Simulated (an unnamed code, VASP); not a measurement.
## Cross-check of CdH8C4O6 (P2_1/c) between VASP and the unnamed code

Aim: how closely do two programs agree when they are given the same cell, functional and k mesh? Of the first pair: The structure shown is the start of the unnamed-code relaxation below; VASP solves that cell, so the two are compared at the walk's first step.

Main program and level: unnamed code; plane waves, with VASP 6.6.1 beside it; PBE with D3(BJ).

## 1. The starting structure

The cell holds 152 atoms: 8 Cd, 64 H, 32 C and 48 O. Cell: a = 14.973 Å, b = 11.963 Å, c = 8.023 Å, α = 90.0°, β = 90.9°, γ = 90.0°. It derives from CdH8C4O6 (P2_1/c), repeated 2×1×1. As first built, before any earlier steps moved the atoms or strained the cell (in the runner's words): CdH8C4O6, space group P2_1/c, measured structure (Crystallography Open Database), 2 x 1 x 1 conventional cells; every coordinate displaced by a Gaussian of 0.01 A; bonds to H set to neutron lengths (C-H 1.089, N-H 1.015, O-H 0.983, B-H 1.19 A) where the measured ones are shorter.

## 2. The unnamed code: relaxation, PBE with D3(BJ)

The unnamed code runs on its default PAW (the set named soft_2) files.

The two programs are compared at the cell with which this relaxation starts, whose forces are those of its first step.

Contents of input.yaml:

```yaml
crystal:
  lattice:
    - [14.9647, 0.00033, 0.49032]
    - [0.00026, 11.96265, -0.00059]
    - [-0.38652, -0.0004, 8.01418]
  atoms:
    - { symbol: Cd, position: [0.08638, 0.5883, 0.08026] }
    - { symbol: Cd, position: [0.41351, 0.08829, 0.41965] }
    - { symbol: Cd, position: [0.41355, 0.41178, 0.91947] }
    - { symbol: Cd, position: [0.08636, 0.91182, 0.58044] }
    - { symbol: H, position: [0.32066, 0.61843, 0.45621] }
    - { symbol: H, position: [0.17933, 0.11844, 0.04359] }
    - { symbol: H, position: [0.17983, 0.38115, 0.54269] }
    - { symbol: H, position: [0.32035, 0.88139, 0.95678] }
    - { symbol: H, position: [0.37722, 0.62176, 0.27225] }
    - { symbol: H, position: [0.1227, 0.12179, 0.22747] }
    - { symbol: H, position: [0.12279, 0.37882, 0.72614] }
    - { symbol: H, position: [0.37716, 0.87857, 0.7731] }
    - { symbol: H, position: [0.29297, 0.82341, 0.43173] }
    - { symbol: H, position: [0.20695, 0.3234, 0.06799] }
    - { symbol: H, position: [0.20681, 0.17618, 0.56899] }
    - { symbol: H, position: [0.29301, 0.67643, 0.93128] }
    - { symbol: H, position: [0.34514, 0.82516, 0.244] }
    - { symbol: H, position: [0.15479, 0.32522, 0.25572] }
    - { symbol: H, position: [0.1544, 0.17539, 0.7565] }
    - { symbol: H, position: [0.34529, 0.67517, 0.74366] }
    - { symbol: H, position: [0.47611, 0.48874, 0.30886] }
    - { symbol: H, position: [0.02384, 0.98875, 0.19099] }
    - { symbol: H, position: [0.02373, 0.51143, 0.6909] }
    - { symbol: H, position: [0.47617, 0.01138, 0.80898] }
    - { symbol: H, position: [0.00662, 0.60049, 0.38948] }
    - { symbol: H, position: [0.49326, 0.10054, 0.11035] }
    - { symbol: H, position: [0.49327, 0.39953, 0.61021] }
    - { symbol: H, position: [0.00659, 0.89954, 0.88965] }
    - { symbol: H, position: [0.18291, 0.54433, 0.8011] }
    - { symbol: H, position: [0.317, 0.04431, 0.69881] }
[... 116 atom lines left out ...]
    - { symbol: O, position: [0.97221, 0.46523, 0.67001] }
    - { symbol: O, position: [0.52766, 0.96517, 0.82986] }
    - { symbol: O, position: [0.62918, 0.5914, 0.80849] }
    - { symbol: O, position: [0.87074, 0.09139, 0.69138] }
    - { symbol: O, position: [0.87076, 0.40864, 0.19132] }
    - { symbol: O, position: [0.62915, 0.90864, 0.30853] }
kpoints:
  mp_grid: { grid: [1, 1, 1] }
hamiltonian:
  xc: pbe
  dispersion: d3bj
scf:
  occupations: { method: fixed }
output:
  forces: true
  eigenvalues: true
  stress: true
relax:
  f_tol: 0.05
  max_steps: 70
```

Launch:

```bash
$ dft run input.yaml --threads 4 --pin off --max-ram 8192MiB --backend cpu --events-out ev --progress --plain --runs-dir out
```

Numbers of over 12 decimals in the logs are rounded to 6 here.

What it wrote:

```text
Warning: output.stress: scf.convergence.dr2_threshold = 1e-7 eV (the SCF's general default) is looser than the 1.08e-8 eV advised for a printed stress (1e-10 eV for each atom of the cell: 152, of which 108 are counted). What an SCF threshold leaves in a stress goes as its square root, and in the free energy as the threshold itself, and one threshold admits the most on a small cell: [figures from the program's tests c [...]
Engine: dft, aarch64-unknown-linux-gnu
Pseudopotentials: kind: paw
Pseudopotential: Cd, paw, valence charge 20, recommended cutoff 420 eV (normal), Cd.paw
Pseudopotential: H, paw, valence charge 1, recommended cutoff 420 eV (normal), H.paw
Pseudopotential: C, paw, valence charge 4, recommended cutoff 420 eV (normal), C.paw
Pseudopotential: O, paw, valence charge 6, recommended cutoff 420 eV (normal), O.paw
Functional definition: PBE
  parameter kappa = 0.804
  parameter beta = 0.066725
  exchange = pbe_x(kappa = kappa, mu = beta*pi^2/3)
  correlation = pbe_c(beta = beta)
Crystal: 152 atoms, lattice volume = 1436.945 Å³
Basis set: ecut = 420 eV, 28033 PW (Γ), exchange–correlation on 216×160×108 points (8 copies of the dense FFT grid, shifted against one another)
Bands: 472, of which v1, the nominal top of the filled ones, is band 320 counted from 1 (319 counted from 0)
Symmetry: 1 space group operations
Space group: P1 (ITA 1), of the structure as read, at distance tolerance 1.1e-4 Å
k-points: 1
Non-local potential: Cd, projectors of the file, l = 0: 3, l = 1: 2, l = 2: 2, l = 3: 1
Non-local potential: H, projectors of the file, l = 0: 2, l = 1: 1
Non-local potential: C, projectors of the file, l = 0: 2, l = 1: 2, l = 2: 1
Non-local potential: O, projectors of the file, l = 0: 2, l = 1: 2, l = 2: 1
PAW form: soft (Blöchl's): semilocal exchange-correlation on the pseudo side does not see the compensation charge
PAW one-centre angular grid: Cd, 590 points (default); XC on 64 Gauss nodes
PAW one-centre angular grid: H, 110 points (default); XC on 64 Gauss nodes
PAW one-centre angular grid: C, 110 points (default); XC on 64 Gauss nodes
PAW one-centre angular grid: O, 110 points (default); XC on 64 Gauss nodes
Initial density: superposition of atomic densities (neutral atoms: chi_scale 0, normalization atom), corrected by the library's trained network
Initial wavefunctions: pseudopotential atomic-orbital guess
Functional: x = pbe(κ = 0.804, μ = 0.219515), c = pbe(β = 0.066725)
SCF iter   1: F=—  HF=-102333.274053 eV  |F-HF|=—  |Δ(HF+E_count)|=         —  Δρ=3.44e-3  dr2=1.89e-1  ethr=1.77e-3  ⟨swp⟩=5.0  Hψ=1627  notcnv=0  defer=149
preconditioner: auto → Resta (q_TF=auto, 2.384 Å⁻¹)  ε∞=2.9  [insulator: Δε(μ)=4.572 eV  Ē_g=16.979 eV  n_scr=330 (ndim 8)  ℏωp=23.5 eV  f_vac=0.194  ε∞_Penn≈2.9]
SCF iter   2: F=—  HF=-102333.237962 eV  |F-HF|=—  |Δ(HF+E_count)|=   3.61e-2  Δρ=1.65e-3  dr2=3.72e-2  ethr=2.96e-5  ⟨swp⟩=2.0  Hψ=833  notcnv=0  defer=150
SCF iter   3: F=—  HF=-102333.237735 eV  |F-HF|=—  |Δ(HF+E_count)|=   2.27e-4  Δρ=7.23e-4  dr2=9.44e-3  ethr=5.81e-6  ⟨swp⟩=3.0  Hψ=585  notcnv=0  defer=150
SCF iter   4: F=—  HF=-102333.237271 eV  |F-HF|=—  |Δ(HF+E_count)|=   4.64e-4  Δρ=2.81e-4  dr2=1.43e-3  ethr=1.48e-6  ⟨swp⟩=2.0  Hψ=615  notcnv=0  defer=150
SCF iter   5: F=—  HF=-102333.237221 eV  |F-HF|=—  |Δ(HF+E_count)|=   5.00e-5  Δρ=1.56e-4  dr2=3.43e-4  ethr=2.23e-7  ⟨swp⟩=2.0  Hψ=614  notcnv=0  defer=150
SCF iter   6: F=-102333.237197 eV  HF=-102333.237206 eV  |F-HF|=8.68e-6  |Δ(HF+E_count)|=   1.53e-5  Δρ=6.27e-5  dr2=5.37e-5  ethr=9.77e-9  ⟨swp⟩=15.0  Hψ=3479  notcnv=0
SCF 1 converged in 6 iterations: F = -102333.237197 eV  dr2 = 5.37e-5
  greatest PAW one-centre occupation: 1.000 electrons in one spin orbital (limit 2), on the Cd atom at site 1 (counted from 0), in its partial waves of l = 1
relax step   1: F+E_penalty+E_count = -102333.23719706 eV  Δ(F+E_penalty+E_count) = +0.000e0 eV  max|allowed force component| = 1.753e0 eV/Å  Δτ_max = 0.0000 Å  (6 SCF iters, dr2 threshold 6.25e-5 eV, accepted)
[...]
- { symbol: C, position: [0.157398, 0.272385, 0.118496] }
    - { symbol: C, position: [0.157295, 0.227718, 0.618881] }
    - { symbol: C, position: [0.342579, 0.727704, 0.881096] }
    - { symbol: C, position: [0.431990, 0.798384, 0.461150] }
    - { symbol: C, position: [0.067938, 0.298384, 0.038608] }
    - { symbol: C, position: [0.067869, 0.201721, 0.538854] }
    - { symbol: C, position: [0.432017, 0.701703, 0.961070] }
    - { symbol: O, position: [0.231276, 0.521886, 0.210601] }
    - { symbol: O, position: [0.268640, 0.021911, 0.289315] }
    - { symbol: O, position: [0.268636, 0.478245, 0.788916] }
    - { symbol: O, position: [0.231248, 0.978229, 0.710905] }
    - { symbol: O, position: [0.185795, 0.697453, 0.219248] }
    - { symbol: O, position: [0.314095, 0.197483, 0.280659] }
    - { symbol: O, position: [0.314148, 0.302687, 0.780425] }
    - { symbol: O, position: [0.185781, 0.802656, 0.719359] }
    - { symbol: O, position: [0.493324, 0.727913, 0.476645] }
    - { symbol: O, position: [0.00659723, 0.227922, 0.023163] }
    - { symbol: O, position: [0.00655692, 0.272205, 0.523199] }
    - { symbol: O, position: [0.493335, 0.772179, 0.976681] }
    - { symbol: O, position: [0.442114, 0.900290, 0.511907] }
    - { symbol: O, position: [0.057815, 0.400281, -0.012166] }
    - { symbol: O, position: [0.057736, 0.099791, 0.488210] }
    - { symbol: O, position: [0.442150, 0.599783, 1.011735] }
    - { symbol: O, position: [0.034078, 0.523813, 0.335334] }
    - { symbol: O, position: [0.465845, 0.023863, 0.164548] }
    - { symbol: O, position: [0.465859, 0.476257, 0.664440] }
    - { symbol: O, position: [0.034013, 0.976208, 0.835413] }
    - { symbol: O, position: [0.122844, 0.599153, 0.799483] }
    - { symbol: O, position: [0.377044, 0.099141, 0.700428] }
    - { symbol: O, position: [0.377050, 0.400940, 0.200262] }
    - { symbol: O, position: [0.122865, 0.900955, 0.299570] }
    - { symbol: Cd, position: [0.588590, 0.582688, 0.079056] }
    - { symbol: Cd, position: [0.911310, 0.082717, 0.420788] }
    - { symbol: Cd, position: [0.911347, 0.417349, 0.920729] }
    - { symbol: Cd, position: [0.588567, 0.917321, 0.579136] }
    - { symbol: H, position: [0.812240, 0.610903, 0.492041] }
    - { symbol: H, position: [0.687332, 0.110600, 0.00826072] }
    - { symbol: H, position: [0.687870, 0.388968, 0.507547] }
    - { symbol: H, position: [0.812359, 0.889254, 0.991894] }
    - { symbol: H, position: [0.878755, 0.604357, 0.314914] }
    - { symbol: H, position: [0.621047, 0.104601, 0.185733] }
    - { symbol: H, position: [0.621221, 0.395819, 0.684474] }
    - { symbol: H, position: [0.878786, 0.895580, 0.814631] }
    - { symbol: H, position: [0.790828, 0.817691, 0.448388] }
    - { symbol: H, position: [0.709115, 0.317463, 0.051032] }
    - { symbol: H, position: [0.709059, 0.182224, 0.551713] }
    - { symbol: H, position: [0.790811, 0.682433, 0.948556] }
    - { symbol: H, position: [0.843692, 0.810977, 0.256737] }
    - { symbol: H, position: [0.656344, 0.311242, 0.242809] }
    - { symbol: H, position: [0.656135, 0.189205, 0.743286] }
    - { symbol: H, position: [0.843653, 0.688949, 0.756869] }
    - { symbol: H, position: [0.981254, 0.476792, 0.314096] }
    - { symbol: H, position: [0.518668, 0.976835, 0.185768] }
    - { symbol: H, position: [0.518683, 0.523270, 0.685726] }
    - { symbol: H, position: [0.981189, 0.023228, 0.814152] }
    - { symbol: H, position: [0.512509, 0.591172, 0.395073] }
    - { symbol: H, position: [0.987417, 0.091208, 0.104755] }
    - { symbol: H, position: [0.987359, 0.408906, 0.604729] }
    - { symbol: H, position: [0.512522, 0.908874, 0.895158] }
    - { symbol: H, position: [0.679012, 0.553486, 0.786846] }
    - { symbol: H, position: [0.820879, 0.053483, 0.713008] }
    - { symbol: H, position: [0.820911, 0.446551, 0.212919] }
    - { symbol: H, position: [0.679009, 0.946552, 0.286932] }
    - { symbol: H, position: [0.641870, 0.676373, 0.772207] }
    - { symbol: H, position: [0.858031, 0.176367, 0.727679] }
    - { symbol: H, position: [0.858057, 0.323671, 0.227604] }
    - { symbol: H, position: [0.641852, 0.823677, 0.272230] }
    - { symbol: C, position: [0.741849, 0.621477, 0.261462] }
    - { symbol: C, position: [0.758016, 0.121499, 0.238521] }
    - { symbol: C, position: [0.758088, 0.378573, 0.738306] }
    - { symbol: C, position: [0.741858, 0.878548, 0.761438] }
    - { symbol: C, position: [0.822154, 0.648742, 0.368544] }
    - { symbol: C, position: [0.677636, 0.148739, 0.131629] }
    - { symbol: C, position: [0.677825, 0.351295, 0.631117] }
    - { symbol: C, position: [0.822193, 0.851293, 0.868444] }
    - { symbol: C, position: [0.842561, 0.772314, 0.381188] }
    - { symbol: C, position: [0.657366, 0.272321, 0.118520] }
    - { symbol: C, position: [0.657336, 0.227732, 0.618744] }
    - { symbol: C, position: [0.842552, 0.727718, 0.881259] }
    - { symbol: C, position: [0.932029, 0.798343, 0.461020] }
    - { symbol: C, position: [0.567889, 0.298357, 0.038735] }
    - { symbol: C, position: [0.567874, 0.201710, 0.538884] }
    - { symbol: C, position: [0.932022, 0.701692, 0.961082] }
[...]
- { symbol: O, position: [0.534025, 0.523820, 0.335440] }
    - { symbol: O, position: [0.965897, 0.023869, 0.164394] }
    - { symbol: O, position: [0.965830, 0.476272, 0.664317] }
    - { symbol: O, position: [0.534053, 0.976227, 0.835566] }
    - { symbol: O, position: [0.622866, 0.599151, 0.799629] }
    - { symbol: O, position: [0.877028, 0.099137, 0.700243] }
    - { symbol: O, position: [0.877057, 0.400886, 0.200147] }
    - { symbol: O, position: [0.622858, 0.900901, 0.299689] }
```

Run time: 2.6 min. Hardware: 4 threads of Arm Neoverse V1, shared host; peak memory 2.1 GiB.

In the SCF lines HF is the Harris–Foulkes energy and dr2 the Hartree energy of the density residual, in eV; the loop may stop once dr2 is under the threshold and the program's other checks hold. Hψ counts applications of the Hamiltonian.

## 3. VASP: single point, PBE with D3(BJ), start cell, pair 1

The same cell, functional and mesh now go to VASP, with its own data sets.

Lines of VASP's logs that name or quote its potential files are left out.

Contents of INCAR:

```
SYSTEM = CdH8C4O6
PREC = Accurate
ENCUT = 520
EDIFF = 1E-06
NELM = 120
ISMEAR = 0
SIGMA = 0.01
LREAL = Auto
ALGO = Normal
GGA = PE
IVDW = 12
NBANDS = 394
LORBIT = 11
LWAVE = .FALSE.
LCHARG = .FALSE.
ISIF = 2
LASPH = .TRUE.
GGA_COMPAT = .FALSE.
EFERMI = MIDGAP
```

Contents of POSCAR:

```
CdH8C4O6
1.0
   14.9647000000      0.0003300000      0.4903200000
    0.0002600000     11.9626500000     -0.0005900000
   -0.3865200000     -0.0004000000      8.0141800000
Cd H C O
8 64 32 48
Direct
    0.0863811445      0.5882980441      0.0802568314
    0.4135119641      0.0882940990      0.4196560231
    0.4135522349      0.4117759288      0.9194664976
    0.0863576776      0.9118216850      0.5804455451
    0.5863821221      0.5881923038      0.0804239674
    0.9135283669      0.0881799844      0.4193854889
    0.9135591528      0.4118206471      0.9193462900
    0.5863427361      0.9117911761      0.5805138375
    0.3206594865      0.6184312561      0.4562087594
    0.1793298726      0.1184401665      0.0435903432
    0.1798274074      0.3811494723      0.5426945619
    0.3203530473      0.8813914139      0.9567846635
    0.3772191050      0.6217589263      0.2722560220
    0.1227015018      0.1217916179      0.2274729114
    0.1227869075      0.3788165612      0.7261402446
    0.3771603483      0.8785666034      0.7731033109
    0.2929732572      0.8234108671      0.4317266601
    0.2069468264      0.3234031678      0.0679945596
    0.2068120822      0.1761783007      0.5689914433
    0.2930083319      0.6764283682      0.9312782153
    0.3451386442      0.8251586149      0.2439998183
    0.1547880562      0.3252165037      0.2557212588
    0.1544003799      0.1753918778      0.7564963461
    0.3452900828      0.6751667496      0.7436563335
    0.4761106226      0.4887434161      0.3088577744
    0.0238402860      0.9887498612      0.1909857270
    0.0237299929      0.5114308726      0.6908961933
    0.4761729184      0.0113826331      0.8089822802
    0.0066214388      0.6004901597      0.3894855950
    0.4932626899      0.1005363665      0.1103547405
[... 116 atom lines left out ...]
    0.9722113548      0.4652269501      0.6700098840
    0.5276621971      0.9651672343      0.8298598385
    0.6291768080      0.5914003809      0.8084858281
    0.8707429395      0.0913918910      0.6913759415
    0.8707587600      0.4086376496      0.1913222140
    0.6291484999      0.9086377847      0.3085346229
```

Contents of KPOINTS:

```
Automatic mesh
0
Gamma
1 1 1
0 0 0
```

PAW data sets: Cd, H, C and O (PBE family, release 64).

Launch:

```bash
$ export OMP_NUM_THREADS=3
$ mpirun -np 1 vasp_gam
```

What it wrote:

```text
[banner, memory and clock lines left out]
running    1 mpi-ranks, on    1 nodes
[...]
Offloading initialized ...    1 GPUs detected
[...]
LDA part: xc-table for (Slater+PW92), standard interpolation
 POSCAR, INCAR and KPOINTS ok, starting setup
[...]
entering main loop
       N       E                     dE             d eps       ncg     rms          rms(c)
DAV:   1     0.628874928196E+04    0.62887E+04   -0.32746E+05   788   0.145E+03
DAV:   2    -0.161893430523E+03   -0.64506E+04   -0.59484E+04  1078   0.385E+02
DAV:   3    -0.943972113686E+03   -0.78208E+03   -0.77312E+03   928   0.144E+02
DAV:   4    -0.964481255454E+03   -0.20509E+02   -0.20431E+02   928   0.246E+01
[...]
DAV:  17    -0.876517787470E+03    0.12106E-05   -0.50259E-06   840   0.535E-03    0.423E-03
DAV:  18    -0.876517786278E+03    0.11921E-05   -0.14463E-06   560   0.314E-03    0.285E-03
DAV:  19    -0.876517785685E+03    0.59231E-06   -0.60109E-07   568   0.173E-03
   1 F= -.88815555E+03 E0= -.88815555E+03  d E =0.000000E+00
```

From OUTCAR (step 3):

```text
  FREE ENERGIE OF THE ION-ELECTRON SYSTEM (eV)
  ---------------------------------------------------
  free  energy   TOTEN  =      -888.1555515698 eV

  energy  without entropy=     -888.1555515698  energy(sigma->0) =     -888.15555157
```

The run ends at a pressure of 8.86 GPa, with forces up to 2.4 eV/Å.

[end of part 1 of 2]

[Lines on the potential files, build, host, timing and source positions are cut from VASP's logs without a mark.]

[Logs are printed without paths, hosts, clocks, repeated set-up lines and the standing remarks that a program may print on its own settings, such as how far it seeks lower states.]

[Hosts, paths, dates, database ids (printed as entryN), source tags and the programs' standing remarks are cut or masked in the printed files.]

[VASP runs that did not converge can be left out without a line of their own.]
